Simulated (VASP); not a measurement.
# NiI2: a series over U

Aim: follow the moments and the gap of NiI2 as U grows. The start is a cell from a database of measured crystal structures.

Main program and level: VASP 6.6.1; PBEsol, spin-polarised from a ferromagnetic start (one magnetic atom a cell); plane waves and PAW (I, Ni), in the first sound run; inputs show where later runs differ.

The database entry behind the starting cell differs from later determinations by our own check (an axis about 0.9 % short against later determinations), so it need not match the best structure at ambient conditions.

## Step 1: Set-up

The structure is trigonal, space group R-3m (No. 166). The conventional cell has a = 3.892 Å, b = 3.892 Å, c = 19.634 Å, α = 90.00°, β = 90.00°, γ = 120.00°. Nearest to I lie 3 Ni at 2.78 Å. Nearest to Ni lie 6 I at 2.78 Å. Farther neighbours and most contacts between anions are not listed.

As a file:

```cif
data_structure
_symmetry_space_group_name_H-M 'P 1'
_symmetry_Int_Tables_number 1
_cell_length_a 6.9197
_cell_length_b 6.9197
_cell_length_c 6.9197
_cell_angle_alpha 32.667
_cell_angle_beta 32.667
_cell_angle_gamma 32.667
_cell_volume 85.85
loop_
_atom_site_label
_atom_site_type_symbol
_atom_site_fract_x
_atom_site_fract_y
_atom_site_fract_z
_atom_site_occupancy
I1 I 0.75000 0.75000 0.75000 1
I2 I 0.25000 0.25000 0.25000 1
Ni3 Ni 0.00000 0.00000 0.00000 1
```

## Step 2: Series over U, U 0, J 0

U penalises partly filled orbitals; repeating the run over U shows how far moments and gap depend on it.

File INCAR:

```
SYSTEM = NiI2
PREC = Accurate
ENCUT = 350
EDIFF = 1E-06
NELM = 150
ISMEAR = 0
SIGMA = 0.05
LREAL = .FALSE.
ALGO = Normal
GGA = PS
NBANDS = 18
ISPIN = 2
MAGMOM = 0 0 1
LASPH = .TRUE.
LMAXMIX = 4
LORBIT = 11
LWAVE = .FALSE.
LCHARG = .FALSE.
KPAR = 2
AMIX = 0.2
BMIX = 1E-04
AMIX_MAG = 0.8
BMIX_MAG = 1E-04
NEDOS = 1200
```

File POSCAR:

```
NiI2
1.0
    1.9460000000      1.1235236238      6.5446666667
   -1.9460000000      1.1235236238      6.5446666667
    0.0000000000     -2.2470472477      6.5446666667
I Ni
2 1
Direct
    0.7500000000      0.7500000000      0.7500000000
    0.2500000000      0.2500000000      0.2500000000
    0.0000000000      0.0000000000      0.0000000000
```

File KPOINTS:

```
Automatic mesh
0
Gamma
5 5 5
0 0 0
```

The projector-augmented-wave data sets are I and Ni (PBE family, release 64).

Started as:

```console
$ mpirun -np 2 vasp_std
```

Output:

```text
[banner, memory and clock lines left out]
running    2 mpi-ranks, on    1 nodes
 distrk:  each k-point on    1 cores,    2 groups
 distr:  one band on    1 cores,    1 groups

 POSCAR found type information on POSCAR I Ni
 POSCAR found :  2 types and       3 ions
|                                                                             |
|               ----> ADVICE to this user running VASP <----                  |
|                                                                             |
|     You enforced a specific xc type in the INCAR file but a different       |
|     [... a line on the potential file left out ...]
|     I HOPE YOU KNOW WHAT YOU ARE DOING!                                     |
|                                                                             |

 LDA part: xc-table for (Slater+PW92), standard interpolation
 POSCAR, INCAR and KPOINTS ok, starting setup
 FFT: planning ... GRIDC
 FFT: planning ... GRID_SOFT
 FFT: planning ... GRID
 WAVECAR not read
 entering main loop
       N       E                     dE             d eps       ncg     rms          rms(c)
DAV:   1     0.118505777795E+03    0.11851E+03   -0.75972E+03  1368   0.848E+02
DAV:   2    -0.111951505151E+01   -0.11963E+03   -0.11484E+03  1550   0.208E+02
DAV:   3    -0.102205134235E+02   -0.91010E+01   -0.89529E+01  1748   0.639E+01
DAV:   4    -0.104523389477E+02   -0.23183E+00   -0.23165E+00  1978   0.106E+01
DAV:   5    -0.104544842023E+02   -0.21453E-02   -0.21451E-02  1758   0.949E-01    0.121E+01
DAV:   6    -0.101319551641E+02    0.32253E+00   -0.72999E+00  1514   0.454E+01    0.110E+01
DAV:   7    -0.976519217558E+01    0.36676E+00   -0.13527E+00  1690   0.292E+01    0.602E+00
DAV:   8    -0.978246440099E+01   -0.17272E-01   -0.30114E-01  1744   0.812E+00    0.314E+00
DAV:   9    -0.977454062392E+01    0.79238E-02   -0.70305E-02  2006   0.535E+00    0.215E+00
DAV:  10    -0.977598170192E+01   -0.14411E-02   -0.32022E-02  1556   0.308E+00    0.744E-01
DAV:  11    -0.977594231916E+01    0.39383E-04   -0.93467E-03  1658   0.194E+00    0.155E-01
DAV:  12    -0.977613511939E+01   -0.19280E-03   -0.15231E-03  1502   0.347E-01    0.794E-02
DAV:  13    -0.977613817322E+01   -0.30538E-05   -0.30393E-05  1696   0.441E-02    0.554E-02
DAV:  14    -0.977613569577E+01    0.24774E-05   -0.67695E-06  1648   0.278E-02    0.345E-02
DAV:  15    -0.977613527978E+01    0.41600E-06   -0.31751E-06  1386   0.292E-02
   1 F= -.97761353E+01 E0= -.97756348E+01  d E =-.100097E-02  mag=     1.9138
```

It took 71 s on 2 MPI ranks of Intel Xeon Platinum 8259CL at 2.50GHz (Skylake/Cascade Lake), shared host; peak memory 0.61 GiB.

The logs omit lines about the potential files and the build; timing stands in the text.

Parts of OUTCAR (step 2):

```text
ion  position               nearest neighbor table
   1  0.750  0.750  0.750-   3 2.78   3 2.78   3 2.78
   2  0.250  0.250  0.250-   3 2.78   3 2.78   3 2.78
   3  0.000  0.000  0.000-   1 2.78   2 2.78   1 2.78   1 2.78   2 2.78   2 2.78

  LATTYP: Found a trigonal (rhomboedric) cell.
 ALAT       =     6.9196736275
 COS(alpha) =     0.8418225954

 Subroutine GETGRP returns: Found 12 space group operations
 (whereof 12 operations were pure point group operations)

The static configuration has the point symmetry D_3d.

 Found     19 irreducible k-points:

   k-points           NKPTS =     19   k-points in BZ     NKDIM =     19   number of bands    NBANDS=     18

   dimension x,y,z NGX =    42 NGY =   42 NGZ =   42
   dimension x,y,z NGXF=    84 NGYF=   84 NGZF=   84

   ENCUT  =  350.0 eV  25.72 Ry    5.07 a.u.  10.56 10.56 10.56*2*pi/ulx,y,z

   NELECT =      24.0000    total number of electrons

 k-points in reciprocal lattice and weights: Automatic mesh
   0.00000000  0.00000000  0.00000000       0.008
   0.20000000 -0.00000000 -0.00000000       0.048
   0.40000000 -0.00000000 -0.00000000       0.048
   0.20000000  0.20000000 -0.00000000       0.048
   0.40000000  0.20000000 -0.00000000       0.096
  -0.40000000  0.20000000  0.00000000       0.096
  -0.20000000  0.20000000  0.00000000       0.048
   0.40000000  0.40000000 -0.00000000       0.048
  -0.40000000  0.40000000  0.00000000       0.048
[...]
0.40000000  0.40000000  0.40000000       0.016
  -0.40000000  0.40000000  0.40000000       0.048

 average (electrostatic) potential at core
       1 -90.8706       2 -90.8706       3 -86.2023

 E-fermi :   4.9538

 spin component 1
 k-point     1 :       0.0000    0.0000    0.0000
  band No.  band energies     occupation
    ...
      9       4.0921      1.00000
     10       4.2784      1.00000
     11       4.2784      1.00000
     12       4.8641      0.99441
     13       4.8641      0.99441
     14       8.2897      0.00000
     15       9.3117      0.00000
     16      11.2486      0.00000
     17      11.2486      0.00000
     18      12.9689      0.00000

 k-point     2 :       0.2000   -0.0000   -0.0000
  band No.  band energies     occupation
    ...
      9       3.1914      1.00000
     10       3.4175      1.00000
     11       3.9649      1.00000
     12       4.3992      1.00000
     13       4.5901      1.00000
     14       9.1331      0.00000
     15      10.1405      0.00000
     16      11.3980      0.00000
     17      11.9734      0.00000
     18      12.1306      0.00000

 k-point     3 :       0.4000   -0.0000   -0.0000
  band No.  band energies     occupation
    ...
      9       2.8089      1.00000
     10       3.2744      1.00000
     11       3.2791      1.00000
     12       4.0136      1.00000
     13       4.3919      1.00000
     14       8.2682      0.00000
     15       9.6661      0.00000
     16      11.1686      0.00000
     17      11.9636      0.00000
     18      12.6471      0.00000

 k-point     4 :       0.2000    0.2000   -0.0000
  band No.  band energies     occupation
    ...
      9       3.0833      1.00000
     10       3.4331      1.00000
     11       3.8718      1.00000
     12       4.5622      1.00000
     13       4.7256      1.00000
     14       9.0298      0.00000
     15       9.8490      0.00000
     16      11.3114      0.00000
     17      12.1011      0.00000
     18      12.5877      0.00000

 k-point     5 :       0.4000    0.2000   -0.0000
  band No.  band energies     occupation
    ...
      9       3.0363      1.00000
     10       3.2124      1.00000
     11       3.4465      1.00000
     12       3.8573      1.00000
     13       4.5544      1.00000
     14       8.9206      0.00000
     15      10.6010      0.00000
     16      11.2297      0.00000
     17      11.8781      0.00000
     18      12.0838      0.00000

 k-point     6 :      -0.4000    0.2000    0.0000
  band No.  band energies     occupation
    ...
      9       3.0299      1.00000
     10       3.2011      1.00000
     11       3.3115      1.00000
     12       3.7643      1.00000
     13       4.1421      1.00000
     14       8.6737      0.00000
     15      10.3809      0.00000
     16      11.4438      0.00000
     17      11.8468      0.00000
     18      12.0673      0.00000

  Total       -1.4096088     -1.4096088     -2.7582213      0.0000000      0.0000000      0.0000000
  in kB      -26.3054270    -26.3054270    -51.4725715      0.0000000      0.0000000      0.0000000
  external PRESSURE =     -34.6944751 kB  Pullay stress =       0.0000000 kB

  energy-cutoff  :      350.00
  volume of cell :       85.85
      direct lattice vectors                 reciprocal lattice vectors
     1.946000000  1.123523624  6.544666667     0.256937307  0.148342824  0.050932057
    -1.946000000  1.123523624  6.544666667    -0.256937307  0.148342824  0.050932057
     0.000000000 -2.247047248  6.544666667     0.000000000 -0.296685647  0.050932057

 POSITION                                       TOTAL-FORCE (eV/Angst)
 -----------------------------------------------------------------------------------
      0.00000     -0.00000     14.72550         0.000000      0.000000     -1.012531
      0.00000     -0.00000      4.90850         0.000000     -0.000000      1.012531
      0.00000      0.00000      0.00000         0.000000      0.000000      0.000000
 -----------------------------------------------------------------------------------
    total drift:                                0.000000      0.000000     -0.000000

  FREE ENERGIE OF THE ION-ELECTRON SYSTEM (eV)
  ---------------------------------------------------
  free  energy   TOTEN  =        -9.7761352798 eV

  energy  without entropy=       -9.7751343083  energy(sigma->0) =       -9.77563479

 total charge
# of ion       s       p       d       tot
------------------------------------------
    1        1.516   2.705   0.029   4.250
    2        1.516   2.705   0.029   4.250
    3        0.324   0.292   8.255   8.872
--------------------------------------------------
tot          3.356   5.703   8.313  17.372

 magnetization (x)
# of ion       s       p       d       tot
------------------------------------------
    1        0.011   0.222   0.002   0.235
    2        0.011   0.222   0.002   0.235
    3       -0.000  -0.001   1.216   1.214
--------------------------------------------------
tot          0.022   0.442   1.219   1.684

[... 6 further parts left out ...]
```

The cell holds one magnetic atom, so no antiferromagnetic order fits into it. The k-mesh is coarse for a metal. The PAW data sets were made with PBE, which is usual practice but a small mismatch for other functionals. Oxides and halides of Ni are often magnetic insulators, and a metal at this level, without U or exact exchange, may be an artefact.

This step gave:

* electronic cycles: 15
* electrons: 24
* free energy (TOTEN): -9.776 eV
* energy at zero smearing: -9.776 eV
* Fermi energy: 4.954 eV
* moment of the cell, from the last line of the log: 1.914 μB
* metallic: yes

Spin moment in the PAW sphere by atom:

```
atom  spin moment in the PAW sphere (μB)
  I1                                0.23
  I2                                0.23
 Ni3                                1.21
```

Force by atom:

```
atom  x (eV/Å)  y (eV/Å)  z (eV/Å)  size
  I1      0.00      0.00     -1.01  1.01
  I2      0.00      0.00      1.01  1.01
 Ni3      0.00      0.00      0.00  0.00
```

Energy at zero smearing: -9.77563 eV.

## Step 3: Series over U, U 1, J 0

This step: PBEsol, DFT+U (Ni d 1 eV), spin-polarised from a ferromagnetic start (one magnetic atom a cell); plane waves and PAW (I, Ni) (VASP 6.6.1).

INCAR, as its differences from that of step 2:

```diff
@@ -13,2 +13,8 @@
 MAGMOM = 0 0 1
+LDAU = .TRUE.
+LDAUTYPE = 2
+LDAUL = -1 2
+LDAUU = 0 1
+LDAUJ = 0 0
+LDAUPRINT = 1
 LASPH = .TRUE.
```

POSCAR is that of step 2.

KPOINTS is that of step 2.

Started as:

```console
$ mpirun -np 2 vasp_std
```

Output:

```text
[banner, memory and clock lines left out]
running    2 mpi-ranks, on    1 nodes
 distrk:  each k-point on    1 cores,    2 groups
 distr:  one band on    1 cores,    1 groups

 POSCAR found type information on POSCAR I Ni
 POSCAR found :  2 types and       3 ions
 [... a notice as in an earlier step ...]

 LDA part: xc-table for (Slater+PW92), standard interpolation
 POSCAR, INCAR and KPOINTS ok, starting setup
 FFT: planning ... GRIDC
 FFT: planning ... GRID_SOFT
 FFT: planning ... GRID
 WAVECAR not read
 entering main loop
       N       E                     dE             d eps       ncg     rms          rms(c)
DAV:   1     0.119116087851E+03    0.11912E+03   -0.76245E+03  1368   0.849E+02
DAV:   2    -0.351234761569E+00   -0.11947E+03   -0.11485E+03  1552   0.208E+02
DAV:   3    -0.942541515920E+01   -0.90742E+01   -0.89165E+01  1716   0.642E+01
DAV:   4    -0.965075492967E+01   -0.22534E+00   -0.22520E+00  1972   0.105E+01
DAV:   5    -0.965280190974E+01   -0.20470E-02   -0.20468E-02  1744   0.932E-01    0.119E+01
DAV:   6    -0.943033819683E+01    0.22246E+00   -0.60906E+00  1492   0.438E+01    0.936E+00
DAV:   7    -0.927461779876E+01    0.15572E+00   -0.10034E+00  1720   0.241E+01    0.600E+00
DAV:   8    -0.930596691648E+01   -0.31349E-01   -0.39535E-01  1744   0.126E+01    0.318E+00
DAV:   9    -0.932263369635E+01   -0.16667E-01   -0.82141E-02  1946   0.432E+00    0.237E+00
DAV:  10    -0.932810759549E+01   -0.54739E-02   -0.48708E-02  1484   0.499E+00    0.542E-01
DAV:  11    -0.932842653870E+01   -0.31894E-03   -0.79136E-03  1934   0.128E+00    0.188E-01
DAV:  12    -0.932854508197E+01   -0.11854E-03   -0.10513E-03  1658   0.522E-01    0.675E-02
DAV:  13    -0.932855285140E+01   -0.77694E-05   -0.50184E-05  1778   0.539E-02    0.414E-02
DAV:  14    -0.932855533494E+01   -0.24835E-05   -0.15785E-05  1642   0.555E-02    0.275E-02
DAV:  15    -0.932855787933E+01   -0.25444E-05   -0.12415E-05  1582   0.761E-02    0.923E-03
DAV:  16    -0.932855801103E+01   -0.13171E-06   -0.11891E-06   754   0.157E-02
   1 F= -.93285580E+01 E0= -.93283834E+01  d E =-.349286E-03  mag=     1.9948
```

It took 70 s on 2 MPI ranks; peak memory 0.6 GiB; 2.2 min of CPU time.

From OUTCAR (step 3):

```text
The static configuration has the point symmetry D_3d.

 Found     19 irreducible k-points:

   NELECT =      24.0000    total number of electrons

atom =   3  type =  2  l = 2

 onsite density matrix

spin component  1

  0.9523 -0.0000 -0.0000  0.0130  0.0000
 -0.0000  0.9649 -0.0000  0.0000  0.0130
 -0.0000 -0.0000  0.9448 -0.0000 -0.0000
  0.0130  0.0000 -0.0000  0.9649  0.0000
  0.0000  0.0130 -0.0000  0.0000  0.9523

spin component  2

  0.7566 -0.0000 -0.0000 -0.2666  0.0000
 -0.0000  0.5229 -0.0000  0.0000 -0.2666
 -0.0000 -0.0000  0.9306 -0.0000 -0.0000
 -0.2666  0.0000 -0.0000  0.5229  0.0000
  0.0000 -0.2666 -0.0000  0.0000  0.7566

 occupancies and eigenvectors

  o =  0.3487  v =  0.0000  0.0000  0.0000  0.0000  0.0000  0.0000 -0.8371 -0.0000  0.0001 -0.5471      0.0000  0.0000  0.0000  0.0000  0.0000  0.0000  0.0000  0.0000  0.0000  0.0000
  o =  0.3487  v =  0.0000  0.0000  0.0000  0.0000  0.0000 -0.5471 -0.0001 -0.0000 -0.8371 -0.0000      0.0000  0.0000  0.0000  0.0000  0.0000  0.0000  0.0000  0.0000  0.0000  0.0000
  o =  0.9306  v =  0.0000  0.0000  0.0000  0.0000  0.0000 -0.0000  0.0000 -1.0000  0.0000 -0.0000      0.0000  0.0000  0.0000  0.0000  0.0000  0.0000  0.0000  0.0000  0.0000  0.0000
  o =  0.9309  v =  0.0000  0.0000  0.0000  0.0000  0.0000  0.0000  0.5471  0.0000 -0.0000 -0.8371      0.0000  0.0000  0.0000  0.0000  0.0000  0.0000  0.0000  0.0000  0.0000  0.0000
  o =  0.9309  v =  0.0000  0.0000  0.0000  0.0000  0.0000  0.8371 -0.0000 -0.0000 -0.5471  0.0000      0.0000  0.0000  0.0000  0.0000  0.0000  0.0000  0.0000  0.0000  0.0000  0.0000
  o =  0.9441  v =  0.0000  0.5316 -0.0000  0.0000 -0.8470  0.0000  0.0000  0.0000  0.0000  0.0000      0.0000  0.0000  0.0000  0.0000  0.0000  0.0000  0.0000  0.0000  0.0000  0.0000
  o =  0.9441  v = -0.8470  0.0000 -0.0000  0.5316  0.0000  0.0000  0.0000  0.0000  0.0000  0.0000      0.0000  0.0000  0.0000  0.0000  0.0000  0.0000  0.0000  0.0000  0.0000  0.0000
  o =  0.9448  v =  0.0000 -0.0000 -1.0000 -0.0000  0.0000  0.0000  0.0000  0.0000  0.0000  0.0000      0.0000  0.0000  0.0000  0.0000  0.0000  0.0000  0.0000  0.0000  0.0000  0.0000
  o =  0.9731  v =  0.0000  0.8470 -0.0000 -0.0000  0.5316  0.0000  0.0000  0.0000  0.0000  0.0000      0.0000  0.0000  0.0000  0.0000  0.0000  0.0000  0.0000  0.0000  0.0000  0.0000
  o =  0.9731  v =  0.5316  0.0000 -0.0000  0.8470  0.0000  0.0000  0.0000  0.0000  0.0000  0.0000      0.0000  0.0000  0.0000  0.0000  0.0000  0.0000  0.0000  0.0000  0.0000  0.0000

 E-fermi :   4.9504

 spin component 1
 k-point     1 :       0.0000    0.0000    0.0000
  band No.  band energies     occupation
    ...
      9       4.1143      1.00000
     10       4.2967      1.00000
     11       4.2967      1.00000
     12       4.7281      1.00000
     13       4.7281      1.00000
     14       8.2851      0.00000
     15       9.3141      0.00000
     16      11.2360      0.00000
     17      11.2360      0.00000
     18      12.9272      0.00000

 k-point     2 :       0.2000   -0.0000   -0.0000
  band No.  band energies     occupation
    ...
      9       2.9878      1.00000
     10       3.1943      1.00000
     11       3.8879      1.00000
     12       4.2799      1.00000
     13       4.4692      1.00000
     14       9.1158      0.00000
     15      10.1401      0.00000
     16      11.3917      0.00000
     17      11.9430      0.00000
     18      12.1163      0.00000

 k-point     3 :       0.4000   -0.0000   -0.0000
  band No.  band energies     occupation
    ...
      9       2.4393      1.00000
     10       2.8068      1.00000
     11       3.1224      1.00000
     12       3.7864      1.00000
     13       4.2327      1.00000
     14       8.2370      0.00000
     15       9.6687      0.00000
     16      11.1528      0.00000
     17      11.9414      0.00000
     18      12.6323      0.00000

 k-point     4 :       0.2000    0.2000   -0.0000
  band No.  band energies     occupation
    ...
      9       2.8823      1.00000
     10       3.1801      1.00000
     11       3.7718      1.00000
     12       4.4473      1.00000
     13       4.6236      1.00000
     14       9.0094      0.00000
     15       9.8468      0.00000
     16      11.3071      0.00000
     17      12.0851      0.00000
     18      12.5660      0.00000

  Total       -1.1576515     -1.1576515     -2.5174693      0.0000000      0.0000000      0.0000000
  in kB      -21.6035238    -21.6035238    -46.9797754      0.0000000      0.0000000      0.0000000
  external PRESSURE =     -30.0622743 kB  Pullay stress =       0.0000000 kB

 POSITION                                       TOTAL-FORCE (eV/Angst)
 -----------------------------------------------------------------------------------
      0.00000     -0.00000     14.72550        -0.000000      0.000000     -0.970080
      0.00000     -0.00000      4.90850        -0.000000     -0.000000      0.970080
      0.00000      0.00000      0.00000         0.000000     -0.000000      0.000000
 -----------------------------------------------------------------------------------
    total drift:                                0.000000      0.000000     -0.000000

  FREE ENERGIE OF THE ION-ELECTRON SYSTEM (eV)
  ---------------------------------------------------
  free  energy   TOTEN  =        -9.3285580110 eV

  energy  without entropy=       -9.3282087251  energy(sigma->0) =       -9.32838337

 total charge
# of ion       s       p       d       tot
------------------------------------------
    1        1.515   2.717   0.027   4.259
    2        1.515   2.717   0.027   4.259
    3        0.326   0.295   8.249   8.870
--------------------------------------------------
tot          3.356   5.729   8.303  17.387

 magnetization (x)
# of ion       s       p       d       tot
------------------------------------------
    1        0.012   0.223   0.002   0.237
    2        0.012   0.223   0.002   0.237
    3        0.000  -0.001   1.291   1.290
--------------------------------------------------
tot          0.023   0.446   1.294   1.763

[... 8 parts as in an earlier step ...]

[... 9 further parts left out ...]
```

The gap is read on the k-mesh alone, so it is an upper bound where the band edges lie off the mesh.

Numbers from this step:

```yaml
electronic_cycles: 16
free_energy_toten: -9.329 eV
energy_at_zero_smearing: -9.328 eV
fermi_energy: 4.950 eV
moment_of_the_cell_from_the_last_line_of_the_log: 1.995 μB
metallic: no
gap_on_the_k_mesh: 0.1071 eV
least_direct_gap_on_the_k_mesh: 0.3238 eV
```

Spin moment in the PAW sphere by atom:

```
atom  spin moment in the PAW sphere (μB)
  I1                                0.24
  I2                                0.24
 Ni3                                1.29
```

Force by atom:

```
atom  x (eV/Å)  y (eV/Å)  z (eV/Å)   size
  I1     0.000     0.000    -0.970  0.970
  I2     0.000     0.000     0.970  0.970
 Ni3     0.000     0.000     0.000  0.000
```

Energy at zero smearing: -9.32838 eV.

(Continued in part 2 of 2.)

[Lines on the potential files, build, host, timing and source positions are cut from VASP's logs without a mark.]

[Logs are printed without paths, hosts, clocks, repeated set-up lines and the standing remarks that a program may print on its own settings, such as how far it seeks lower states.]

[Hosts, paths, dates, database ids (printed as entryN), source tags and the programs' standing remarks are cut or masked in the printed files.]

[Runs that stopped without an error message from VASP are left out.]

[In band tables of VASP the shares of atoms and orbitals are scaled to a sum of 1 inside the atoms' spheres.]
